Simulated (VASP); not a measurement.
**NbB2 with PBEsol: from relaxation to properties**

Aim: relax NbB2 with PBEsol, compute its properties on that cell and hold them against experiment. The steps: relaxing cell and atoms (PBEsol), single point with fields (PBEsol), bands along the symmetry lines (PBEsol), total and projected DOS (PBEsol), zone-centre phonons (PBEsol) and core-level energies (PBEsol). The start is a cell from a database of measured crystal structures.

Method: PBEsol; plane waves and PAW (Nb_sv, B), in VASP 6.6.1.

The experiments to compare with:

For NbB2, AlB2-type hexagonal (earlier experiment), “High critical field superconductivity at ambient pressure in MoB2 stabilized in the P6/mmm structure via Nb substitution” (2023, arxiv:2212.14869) quotes earlier work: lattice constant a 3.1024 Å [literature value quoted from ref. 28]; lattice constant c 3.3196 Å [literature value quoted from ref. 28].

### 1. Set-up

Before any relaxation, the start is as follows. Symmetry: P6/mmm, No. 191, hexagonal system. The conventional cell has a = 3.110 Å, b = 3.110 Å, c = 3.270 Å, α = 90.00°, β = 90.00°, γ = 120.00°. Nb has 12 B at 2.43 Å nearest. B has 3 B at 1.80 Å and 6 Nb at 2.43 Å nearest. Farther neighbours are not listed.

### 2. Relaxing cell and atoms (PBEsol)

The start need not lie at this functional's minimum. ISIF = 3 frees volume, shape and positions, and EDIFFG sets the threshold on forces and stress at which the search stops. PBEsol restores the gradient expansion of exchange and is tuned for the cells of solids.

The input, INCAR:

```
SYSTEM = NbB2
PREC = Accurate
ENCUT = 420
EDIFF = 1E-06
NELM = 100
ISMEAR = 0
SIGMA = 0.05
LREAL = .FALSE.
ALGO = Normal
GGA = PS
NBANDS = 15
LASPH = .TRUE.
LORBIT = 11
LWAVE = .FALSE.
LCHARG = .FALSE.
KPAR = 2
IBRION = 2
NSW = 60
ISIF = 3
EDIFFG = -0.01
```

The input, POSCAR:

```
NbB2
1.0
    3.1100000000      0.0000000000      0.0000000000
   -1.5550000000      2.6933390058      0.0000000000
    0.0000000000      0.0000000000      3.2700000000
Nb B
1 2
Direct
    0.0000000000      0.0000000000      0.0000000000
    0.3333333333      0.6666666667      0.5000000000
    0.6666666667      0.3333333333      0.5000000000
```

The input, KPOINTS:

```
Automatic mesh
0
Gamma
8 8 7
0 0 0
```

PAW data sets: Nb_sv and B (PBE family, release 64).

The run is started by

```
$ mpirun -np 2 vasp_std
```

Output:

```text
[banner, memory and clock lines left out]
running    2 mpi-ranks, on    1 nodes
 distrk:  each k-point on    1 cores,    2 groups
 distr:  one band on    1 cores,    1 groups

 POSCAR found type information on POSCAR NbB
 POSCAR found :  2 types and       3 ions
|                                                                             |
|               ----> ADVICE to this user running VASP <----                  |
|                                                                             |
|     You enforced a specific xc type in the INCAR file but a different       |
|     [... a line on the potential file left out ...]
|     I HOPE YOU KNOW WHAT YOU ARE DOING!                                     |
|                                                                             |

 LDA part: xc-table for (Slater+PW92), standard interpolation
 POSCAR, INCAR and KPOINTS ok, starting setup
 FFT: planning ... GRIDC
 FFT: planning ... GRID_SOFT
 FFT: planning ... GRID
 WAVECAR not read
 entering main loop
       N       E                     dE             d eps       ncg     rms          rms(c)
DAV:   1     0.110353344781E+03    0.11035E+03   -0.89616E+03  1208   0.106E+03
DAV:   2    -0.256424593934E+02   -0.13600E+03   -0.13261E+03  1494   0.367E+02
DAV:   3    -0.304043464700E+02   -0.47619E+01   -0.47217E+01  1866   0.578E+01
DAV:   4    -0.305757963849E+02   -0.17145E+00   -0.17132E+00  1583   0.104E+01
DAV:   5    -0.305795687140E+02   -0.37723E-02   -0.37717E-02  1868   0.135E+00    0.122E+01
DAV:   6    -0.273754946369E+02    0.32041E+01   -0.12048E+01  1877   0.266E+01    0.309E+00
DAV:   7    -0.273979625447E+02   -0.22468E-01   -0.47802E-01  1526   0.563E+00    0.201E+00
DAV:   8    -0.273959802530E+02    0.19823E-02   -0.52182E-02  2016   0.201E+00    0.338E-01
DAV:   9    -0.273955012307E+02    0.47902E-03   -0.73221E-03  1861   0.724E-01    0.135E-01
DAV:  10    -0.273953134358E+02    0.18779E-03   -0.91156E-04  1684   0.289E-01    0.394E-02
DAV:  11    -0.273953162585E+02   -0.28227E-05   -0.50638E-05  1692   0.800E-02    0.197E-02
DAV:  12    -0.273953101660E+02    0.60925E-05   -0.21493E-05  1831   0.370E-02    0.218E-03
DAV:  13    -0.273953102482E+02   -0.82215E-07   -0.11501E-06   966   0.102E-02
   1 F= -.27395310E+02 E0= -.27394155E+02  d E =-.273953E+02
 curvature:   0.00 expect dE= 0.000E+00 dE for cont linesearch  0.000E+00
 trial: gam= 0.00000 g(F)=  0.382E-49 g(S)=  0.125E-01 ort = 0.000E+00 (trialstep = 0.100E+01)
 search vector abs. value=  0.125E-01
 bond charge predicted
       N       E                     dE             d eps       ncg     rms          rms(c)
DAV:   1    -0.274352999455E+02   -0.39990E-01   -0.14698E+00  1466   0.142E+01    0.135E+00
DAV:   2    -0.274056440629E+02    0.29656E-01   -0.12339E-01  1673   0.393E+00    0.521E-01
DAV:   3    -0.273994296967E+02    0.62144E-02   -0.14919E-02  1886   0.105E+00    0.215E-01
DAV:   4    -0.273992380157E+02    0.19168E-03   -0.36139E-03  2111   0.432E-01    0.146E-01
DAV:   5    -0.273994197585E+02   -0.18174E-03   -0.16444E-04  1654   0.101E-01    0.753E-02
DAV:   6    -0.273995246291E+02   -0.10487E-03   -0.27605E-04  2121   0.976E-02    0.209E-02
DAV:   7    -0.273995257346E+02   -0.11055E-05   -0.66730E-06  1305   0.275E-02    0.493E-03
DAV:   8    -0.273995256598E+02    0.74766E-07   -0.31373E-07   978   0.655E-03
   2 F= -.27399526E+02 E0= -.27398321E+02  d E =-.421541E-02
[...]
3 F= -.27400147E+02 E0= -.27399084E+02  d E =-.483708E-02
[...]
4 F= -.27401347E+02 E0= -.27400000E+02  d E =-.119967E-02
 trial-energy change:   -0.001200  1 .order   -0.001364   -0.004014    0.001285
 step:   0.6838(harm=  0.7195)  dis= 0.00000  next Energy=   -27.401531 (dE=-0.138E-02)
 bond charge predicted
       N       E                     dE             d eps       ncg     rms          rms(c)
DAV:   1    -0.274024524618E+02   -0.11046E-02   -0.46237E-02  1459   0.241E+00    0.238E-01
DAV:   2    -0.274016973406E+02    0.75512E-03   -0.34822E-03  1571   0.619E-01    0.920E-02
DAV:   3    -0.274015263239E+02    0.17102E-03   -0.31735E-04  1948   0.150E-01    0.299E-02
DAV:   4    -0.274015147204E+02    0.11603E-04   -0.10128E-04  2180   0.784E-02    0.197E-02
DAV:   5    -0.274015229799E+02   -0.82594E-05   -0.55423E-06  1697   0.221E-02    0.417E-03
DAV:   6    -0.274015242226E+02   -0.12427E-05   -0.47559E-06  1884   0.126E-02    0.207E-03
DAV:   7    -0.274015243360E+02   -0.11342E-06   -0.12635E-07   705   0.368E-03
   5 F= -.27401524E+02 E0= -.27400211E+02  d E =-.137700E-02
 curvature:  -0.48 expect dE=-0.637E-06 dE for cont linesearch -0.517E-07
 trial: gam= 0.00516 g(F)=  0.427E-49 g(S)=  0.132E-05 ort = 0.249E-04 (trialstep = 0.897E+00)
 search vector abs. value=  0.173E-05
 reached required accuracy - stopping structural energy minimisation
```

It took 60 s on 2 MPI ranks of AMD EPYC 7R43, shared host; peak memory 0.2 GiB.

Lines that name or quote the potential files are left out of all logs, and their timing lines are given in words.

OUTCAR, selected parts (step 2):

```text
ion  position               nearest neighbor table
   1  0.000  0.000  0.000-   2 2.43   3 2.43   2 2.43   3 2.43   3 2.43   3 2.43   2 2.43   2 2.43
                             3 2.43   3 2.43   2 2.43   2 2.43
   2  0.333  0.667  0.500-   3 1.80   3 1.80   3 1.80   1 2.43   1 2.43   1 2.43   1 2.43   1 2.43
                             1 2.43
   3  0.667  0.333  0.500-   2 1.80   2 1.80   2 1.80   1 2.43   1 2.43   1 2.43   1 2.43   1 2.43
                             1 2.43

  LATTYP: Found a hexagonal cell.
 ALAT       =     3.1100000000
 C/A-ratio  =     1.0514469453

 Subroutine GETGRP returns: Found 24 space group operations
 (whereof 24 operations were pure point group operations)

The static configuration has the point symmetry D_6h.

 Found     40 irreducible k-points:

   k-points           NKPTS =     40   k-points in BZ     NKDIM =     40   number of bands    NBANDS=     15

   dimension x,y,z NGX =    24 NGY =   24 NGZ =   24
   dimension x,y,z NGXF=    48 NGYF=   48 NGZF=   48

   ENCUT  =  420.0 eV  30.87 Ry    5.56 a.u.   5.20  5.20  5.46*2*pi/ulx,y,z

   NELECT =      19.0000    total number of electrons

 k-points in reciprocal lattice and weights: Automatic mesh
   0.00000000  0.00000000  0.00000000       0.002
   0.12500000 -0.00000000  0.00000000       0.013
   0.25000000 -0.00000000  0.00000000       0.013
   0.37500000 -0.00000000  0.00000000       0.013
   0.50000000 -0.00000000  0.00000000       0.007
   0.12500000  0.12500000  0.00000000       0.013
   0.25000000  0.12500000  0.00000000       0.027
   0.37500000  0.12500000  0.00000000       0.027
   0.25000000  0.25000000  0.00000000       0.013
[...]
0.25000000  0.25000000  0.42857143       0.027
   0.37500000  0.25000000  0.42857143       0.027

 average (electrostatic) potential at core
       1 -76.5039       2 -20.7797       3 -20.7797

 E-fermi :  12.6560

 k-point     1 :       0.0000    0.0000    0.0000
  band No.  band energies     occupation
    ...
      5      -1.7213      2.00000
      6       8.2693      2.00000
      7       8.2833      2.00000
      8       8.2833      2.00000
      9       9.4641      2.00000
     10      13.9149      0.00000
     11      13.9149      0.00000
     12      15.8170      0.00000
     13      15.8170      0.00000
     14      16.9572      0.00000
    ...

 k-point     2 :       0.1250   -0.0000    0.0000
  band No.  band energies     occupation
    ...
      5      -1.3999      2.00000
      6       7.5244      2.00000
      7       8.3711      2.00000
      8       8.5020      2.00000
      9       8.9732      2.00000
     10      13.7579      0.00000
     11      14.4094      0.00000
     12      14.6223      0.00000
     13      14.8194      0.00000
     14      18.0392      0.00000
    ...

 k-point     3 :       0.2500   -0.0000    0.0000
  band No.  band energies     occupation
    ...
      5      -0.5079      2.00000
      6       5.9433      2.00000
      7       8.1488      2.00000
      8       8.4726      2.00000
      9       8.7441      2.00000
     10      13.4073      0.00000
     11      13.5504      0.00000
     12      14.4207      0.00000
     13      15.3143      0.00000
     14      18.6728      0.00000
    ...

  Total       -0.0063010     -0.0063010      0.0015442      0.0000000     -0.0000000      0.0000000
  in kB       -0.3700699     -0.3700699      0.0906921      0.0000000     -0.0000000      0.0000000
  external PRESSURE =      -0.2164825 kB  Pullay stress =       0.0000000 kB

  energy-cutoff  :      420.00
  volume of cell :       27.28
      direct lattice vectors                 reciprocal lattice vectors
     3.086940924 -0.000000000  0.000000000     0.323945299  0.187029905  0.000000000
    -1.543470462  2.673369260  0.000000000     0.000000000  0.374059811  0.000000000
    -0.000000000 -0.000000000  3.305603446    -0.000000000 -0.000000000  0.302516626

 POSITION                                       TOTAL-FORCE (eV/Angst)
 -----------------------------------------------------------------------------------
      1.54347      2.67337      0.00000         0.000000      0.000000     -0.000000
     -0.00000      1.78225      1.65280         0.000000     -0.000000      0.000000
      1.54347      0.89112      1.65280        -0.000000      0.000000     -0.000000
 -----------------------------------------------------------------------------------
    total drift:                                0.000000     -0.000000     -0.000000

  FREE ENERGIE OF THE ION-ELECTRON SYSTEM (eV)
  ---------------------------------------------------
  free  energy   TOTEN  =       -27.4015243360 eV

  energy  without entropy=      -27.3988984336  energy(sigma->0) =      -27.40021138

 reached required accuracy - stopping structural energy minimisation

 total charge
# of ion       s       p       d       tot
------------------------------------------
    1        2.152   6.058   2.582  10.792
    2        0.667   1.306   0.000   1.973
    3        0.667   1.306   0.000   1.973
--------------------------------------------------
tot          3.485   8.670   2.582  14.738

[... 3 further parts left out ...]
```

CONTCAR:

```
NbB2
   1.00000000000000
     3.0869409238595136   -0.0000000000000000    0.0000000000000000
    -1.5434704619297568    2.6733692600738621    0.0000000000000000
    -0.0000000000000000   -0.0000000000000000    3.3056034464410748
  Nb              B
     1     2
Direct
     1.0000000000000000    1.0000000000000000    0.0000000000000000
     0.3333333332999970    0.6666666667000030    0.5000000000000000
     0.6666666667000030    0.3333333332999970    0.5000000000000000
```

This run has no spin polarisation. Its electron count is odd, so without a moment it is a metal by construction. The k-mesh is coarse for a metal. The PAW data sets were made with PBE, which is usual practice but a small mismatch for other functionals. The run keeps the 24 symmetry operations of its start, so it cannot find a distortion of lower symmetry.

Relaxation path:

```csv
step,energy less that of the first step (eV),largest force (eV/Å),pressure (GPa),volume (Å³)
1,0.0000,0.0000,-1.53,27.39
2,-0.0042,0.0000,2.60,27.04
3,-0.0048,0.0000,1.55,27.13
4,-0.0060,0.0000,-0.60,27.34
5,-0.0062,0.0000,-0.02,27.28
```

```csv
"conventional cell, symmetrised",before,after,change
a (Å),3.110,3.087,-0.7 %
b (Å),3.110,3.087,-0.7 %
c (Å),3.270,3.306,+1.1 %
volume (Å³/atom),9.13,9.09,-0.4 %
```

Final coordinates:

```cif
data_structure
_symmetry_space_group_name_H-M 'P 1'
_symmetry_Int_Tables_number 1
_cell_length_a 3.0869
_cell_length_b 3.0869
_cell_length_c 3.3056
_cell_angle_alpha 90.000
_cell_angle_beta 90.000
_cell_angle_gamma 120.000
_cell_volume 27.28
loop_
_atom_site_label
_atom_site_type_symbol
_atom_site_fract_x
_atom_site_fract_y
_atom_site_fract_z
_atom_site_occupancy
Nb1 Nb 0.00000 0.00000 0.00000 1
B2 B 0.33333 0.66667 0.50000 1
B3 B 0.66667 0.33333 0.50000 1
```

This step gave:

```
electrons                       : 19
bands                           : 15
irreducible k-points            : 40
symmetry operations             : 24
free energy (TOTEN)             : -27.40 eV
energy at zero smearing         : -27.40 eV
Fermi energy                    : 12.66 eV
pressure                        : -0.02165 GPa
metallic                        : yes
SCF cycles over all ionic steps : 42
```

It ends with forces that vanish by symmetry and a pressure of -0.02 GPa. The volume lies -0.4 % from that of the database's start, which holds the thermal and zero-point expansion of its experiment.

[end of part 1 of 5]

[Lines on the potential files, build, host, timing and source positions are cut from VASP's logs without a mark.]

[Logs are printed without paths, hosts, clocks, repeated set-up lines and the standing remarks that a program may print on its own settings, such as how far it seeks lower states.]

[Hosts, paths, dates, database ids (printed as entryN), source tags and the programs' standing remarks are cut or masked in the printed files.]

[A measured line is paired with the nearest computed mode of its activity, which favours agreement.]

[In band tables of VASP the shares of atoms and orbitals are scaled to a sum of 1 inside the atoms' spheres.]
